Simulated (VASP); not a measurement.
# HfBe2 in VASP: notebook, part 2 of 2

VASP 6.6.1. The steps go on from the part before.

## (3) Single point, PBEsol (strained)

INCAR reads:

```
SYSTEM = HfBe2
PREC = Accurate ; ENCUT = 520
EDIFF = 1E-7 ; ISMEAR = 0
SIGMA = 0.1 ; LREAL = .False.
LASPH = .True. ; NELM = 100
ALGO = Normal ; ISIF = 2
LWAVE = .False. ; LCHARG = .False.
GGA = PS ; NBANDS = 14
```

KPOINTS reads:

```
Automatic mesh
0
Gamma
  12 12 14
  0 0 0
```

POSCAR reads:

```
HfBe2
1.0
    3.7579959695      0.0000000000      0.0000000000
   -1.8789979848      3.2545199769      0.0000000000
    0.0000000000      0.0000000000      3.4372173758
Hf Be
1 2
Direct
    0.0000000000      0.0000000000      0.0000000000
    0.3333333300      0.6666666700      0.5000000000
    0.6666666700      0.3333333300      0.5000000000
```

Potentials or basis: VASP PAW PBE potentials, release 64 (Hf_pv, Be).

The run is started by

```
$ cat potpaw_PBE.64/Hf_pv/POTCAR potpaw_PBE.64/Be/POTCAR > POTCAR
$ mpirun -np 1 vasp_std > vasp.out
```

OUTCAR:

```text
SYSTEM = HfBe2
   PREC = Accurate
   ENCUT = 520
   EDIFF = 1E-7
   ISMEAR = 0
   LREAL = .False.
   LASPH = .True.
   NELM = 100
   ISIF = 2
   GGA = PS

 ion  position               nearest neighbor table
   1  0.000  0.000  0.000-   2 2.77   3 2.77   2 2.77   3 2.77   3 2.77   3 2.77   2 2.77   2 2.77
                             3 2.77   3 2.77   2 2.77   2 2.77
   2  0.333  0.667  0.500-   3 2.17   3 2.17   3 2.17   1 2.77   1 2.77   1 2.77   1 2.77   1 2.77
                             1 2.77
   3  0.667  0.333  0.500-   2 2.17   2 2.17   2 2.17   1 2.77   1 2.77   1 2.77   1 2.77   1 2.77
                             1 2.77

  LATTYP: Found a hexagonal cell.
 ALAT       =     3.7579959695
 C/A-ratio  =     0.9146410490

  Lattice vectors:

 A1 = (   3.7579959695,   0.0000000000,   0.0000000000)
 A2 = (  -1.8789979848,   3.2545199769,   0.0000000000)
 A3 = (   0.0000000000,   0.0000000000,   3.4372173758)

Analysis of symmetry for initial positions (statically):
=====================================================================
 Subroutine PRICEL returns:
 Original cell was already a primitive cell.

 Routine SETGRP: Setting up the symmetry group for a
 hexagonal supercell.

 Subroutine GETGRP returns: Found 24 space group operations
 (whereof 24 operations were pure point group operations)
 out of a pool of 24 trial point group operations.

The static configuration has the point symmetry D_6h.

Analysis of symmetry for dynamics (positions and initial velocities):
=====================================================================
 Subroutine PRICEL returns:
 Original cell was already a primitive cell.

 Routine SETGRP: Setting up the symmetry group for a
 hexagonal supercell.

 Subroutine GETGRP returns: Found 24 space group operations
 (whereof 24 operations were pure point group operations)
 out of a pool of 24 trial point group operations.

The dynamic configuration has the point symmetry D_6h.

 Subroutine INISYM returns: Found 24 space group operations
 (whereof 24 operations are pure point group operations),
 and found     1 'primitive' translations

----------------------------------------------------------------------------------------

                                     Primitive cell

  volume of cell :      42.0388

  direct lattice vectors                    reciprocal lattice vectors
     3.757995970  0.000000000  0.000000000     0.266099274  0.153632488  0.000000000
    -1.878997985  3.254519977  0.000000000     0.000000000  0.307264975  0.000000000
     0.000000000  0.000000000  3.437217376     0.000000000  0.000000000  0.290933011

  length of vectors
     3.757995970  3.757995970  3.437217376     0.307264975  0.307264975  0.290933011

  position of ions in fractional coordinates (direct lattice)
     0.000000000  0.000000000  0.000000000
     0.333333330  0.666666670  0.500000000
     0.666666670  0.333333330  0.500000000

  ion indices of the primitive-cell ions
   primitive index   ion index
                 1           1
                 2           2
                 3           3

[... 32 lines left out ...]
  0.333333  0.000000  0.000000      6.000000
  0.416667  0.000000  0.000000      6.000000
[... 16 lines left out ...]
  0.250000  0.000000  0.071429     12.000000
  0.333333  0.000000  0.071429     12.000000
 [... further k-points ...]
   k-points           NKPTS =    152   k-points in BZ     NKDIM =    152   number of bands    NBANDS=     14
   number of dos      NEDOS =    301   number of ions     NIONS =      3
   total plane-waves  NPLWV =  21952
   dimension x,y,z NGX =    28 NGY =   28 NGZ =   28
   dimension x,y,z NGXF=    56 NGYF=   56 NGZF=   56
   ions per type =               1   2
   NGX,Y,Z   is equivalent  to a cutoff of  12.39, 12.39, 13.54 a.u.
   NGXF,Y,Z  is equivalent  to a cutoff of  24.77, 24.77, 27.09 a.u.
 SYSTEM =  HfBe2
   PREC   = accura    normal or accurate (medium, high low for compatibility)
   ISTART =      0    job   : 0-new  1-cont  2-samecut
   ICHARG =      2    charge: 1-file 2-atom 10-const
   ISPIN  =      1    spin polarized calculation?
   LNONCOLLINEAR =      F non collinear calculations
   LSORBIT =      F    spin-orbit coupling
   LASPH  =      T    aspherical Exc in radial PAW
   ENCUT  =  520.0 eV  38.22 Ry    6.18 a.u.   6.99  6.99  6.39*2*pi/ulx,y,z
   NELM   =    100;   NELMIN=  2; NELMDL= -5     # of ELM steps
   EDIFF  = 0.1E-06   stopping-criterion for ELM
   LREAL  =      F    real-space projection
   EDIFFG = 0.1E-05   stopping-criterion for IOM
   NSW    =      0    number of steps for IOM
   IBRION =     -1    ionic relax: 0-MD 1-quasi-New 2-CG
   NFREE  =      0    steps in history (QN), initial steepest desc. (CG)
   ISIF   =      2    stress and relaxation
   ISYM   =      2    0-nonsym 1-usesym 2-fastsym
   POTIM  = 0.5000    time-step for ionic-motion
   TEBEG  =    0.0;   TEEND  =   0.0 temperature during run
   PSTRESS=    0.0 pullay stress
   NELECT =      14.0000    total number of electrons
   NUPDOWN=      -1.0000    fix difference up-down
   EMIN   =  10.00;   EMAX   =-10.00  energy-range for DOS
   EFERMI =   0.00;   METHOD = LEGACY
   ISMEAR =     0;   SIGMA  =   0.10  broadening in eV -4-tet -1-fermi 0-gaus
   EFERMI_NEDOS =   21; number of points for ismear=-14 and -15
   IALGO  =     38    algorithm
   IMIX   =      4    mixing-type and parameters
     AMIX     =   0.40;   BMIX     =  1.00
     AMIX_MAG =   1.60;   BMIX_MAG =  1.00
  volume/ion in A,a.u.               =      14.01        94.56
  Fermi-wavevector in a.u.,A,eV,Ry     =   1.134751  2.144369 17.519691  1.287661
  Thomas-Fermi vector in A             =   2.271456
   LORBIT       =      0    0 simple, 1 ext, 2 COOP (PROOUT), +10 PAW based schemes
   GGA     = PS    functional components
   LHFCALC =     F    Hartree Fock is set to
   AEXX    =    0.0000 exact exchange contribution
   IVDW    =     0    specifies the selected vdW correction
   LEPSILON=     F    determine dielectric tensor
   LRPA    =     F    only Hartree local field effects (RPA)
 non-spin polarized calculation
 Gauss-broadening in eV      SIGMA  =   0.10
  energy-cutoff  :      520.00
  volume of cell :       42.04
 maximum number of plane-waves:      1158
 NGX is ok and might be reduce to    28
   NGX = 13   NGY = 13   NGZ = 13

 number of electron      14.0000001 magnetization

 Free energy of the ion-electron system (eV)
  ---------------------------------------------------
  ext. energy  EPLUGINS =         0.00000000
  ---------------------------------------------------
  free energy    TOTEN  =       -18.79353702 eV

  energy without entropy =      -18.78311898  energy(sigma->0) =      -18.78832800

 E-fermi :   3.9917     XC(G=0): -10.6943

 val. band max:        3.9869081898   @ k =   0.1667   0.0000   0.2857
 cond. band min:       3.9931932828   @ k =   0.4167   0.1667   0.2143
 fundamental gap:      0.0062850930
 Fermi energy:         3.9916650336

 k-point     1 :       0.0000    0.0000    0.0000
  band No.  band energies     occupation
      1     -26.1653      2.00000
      2     -26.1653      2.00000
      3     -26.0562      2.00000
      4      -3.8068      2.00000
      5       3.4641      2.00000
      6       3.4641      2.00000
      7       3.6400      2.00000
      8       6.4776      0.00000
      9       7.9038      0.00000
     10       7.9038      0.00000
     11       9.8290      0.00000
     12       9.8290      0.00000
     13      10.5816      0.00000
     14      11.3265      0.00000
[... 377 lines left out ...]
      1     -26.2499      2.00000
      2     -26.1859      2.00000
      3     -26.0554      2.00000
      4      -2.2027      2.00000
      5       1.3118      2.00000
      6       3.5911      2.00000
      7       4.0577      0.35018
      8       4.6546      0.00000
      9       7.2542      0.00000
     10       7.9044      0.00000
     11       8.4474      0.00000
     12      10.0460      0.00000
     13      12.8723      0.00000
     14      13.1651      0.00000

 [... further k-points ...]
[... 5 lines left out ...]
  --------------------------------------------------------------------------------------
  -------------------------------------------------------------------------------------
  Total       -1.8381663     -1.8381663     -4.0615409      0.0000000     -0.0000000     -0.0000000
  in kB      -70.0559666    -70.0559666   -154.7929452      0.0000000     -0.0000000     -0.0000000
  external PRESSURE =     -98.3016261 kB  Pullay stress =       0.0000000 kB

 VOLUME and BASIS-vectors are now :
 -----------------------------------------------------------------------------
  energy-cutoff  :      520.00
  volume of cell :       42.04
      direct lattice vectors                 reciprocal lattice vectors
     3.757995970  0.000000000  0.000000000     0.266099274  0.153632488  0.000000000
    -1.878997985  3.254519977  0.000000000     0.000000000  0.307264975  0.000000000
     0.000000000  0.000000000  3.437217376     0.000000000  0.000000000  0.290933011

 POSITION                                       TOTAL-FORCE (eV/Angst)
 -----------------------------------------------------------------------------------
      0.00000      0.00000      0.00000         0.000000      0.000000      0.000000
     -0.00000      2.16968      1.71861        -0.000000      0.000000      0.000000
      1.87900      1.08484      1.71861         0.000000     -0.000000     -0.000000
 -----------------------------------------------------------------------------------
    total drift:                               -0.000000     -0.000000     -0.000000

  FREE ENERGIE OF THE ION-ELECTRON SYSTEM (eV)
  ---------------------------------------------------
  free  energy   TOTEN  =       -18.7935370229 eV

  energy  without entropy=      -18.7831189775  energy(sigma->0) =      -18.78832800
```

stdout:

```text
POSCAR found type information on POSCAR HfBe
 POSCAR found :  2 types and       3 ions
 scaLAPACK will be used
 -----------------------------------------------------------------------------
|                                                                             |
|                                                                             |
|     You enforced a specific xc type in the INCAR file but a different       |
|     I HOPE YOU KNOW WHAT YOU ARE DOING!                                     |
|                                                                             |
 -----------------------------------------------------------------------------

 LDA part: xc-table for (Slater+PW92), standard interpolation
 POSCAR, INCAR and KPOINTS ok, starting setup
 FFT: planning ... GRIDC
 FFT: planning ... GRID_SOFT
 FFT: planning ... GRID
 WAVECAR not read
 entering main loop
```

Run time: 43 s. Hardware: 1 thread of AMD EPYC 9R45 (Zen 5), shared host; peak memory 0.2 GiB.

Results:

* Free energy: -18.7935 eV
* Pressure: -9.8 GPa
* Band gap on the k mesh: zero (bands 7 and 8 overlap by 2.35 eV)

Stress tensor (GPa, compression positive):
```
 -7.01   0.00   0.00
  0.00  -7.01   0.00
  0.00   0.00 -15.48
```

Levels at points of the mesh, in eV from the Fermi level:
```tsv
k point	band 4	band 5	band 6	band 7	band 8	band 9	band 10	band 11
(0.00, 0.00, 0.00)	-7.80	-0.53	-0.53	-0.35	2.49	3.91	3.91	5.84
(0.50, 0.00, 0.00)	-5.14	-3.90	-0.67	0.34	0.57	3.42	3.87	4.16
(0.00, 0.00, 0.50)	-4.81	-4.47	0.87	0.87	1.69	1.69	2.83	2.83
(0.50, 0.00, 0.50)	-4.13	-2.01	-1.91	-1.42	-0.65	4.37	4.78	5.94
```

Caveat: the cell differs from its parent crystal (strained); the stress differs along the axes, from -15 to -7 GPa; the PAW data sets were made with another functional, which shifts forces and pressure a little; spin-orbit coupling is left out, which moves the levels of the heavy elements.
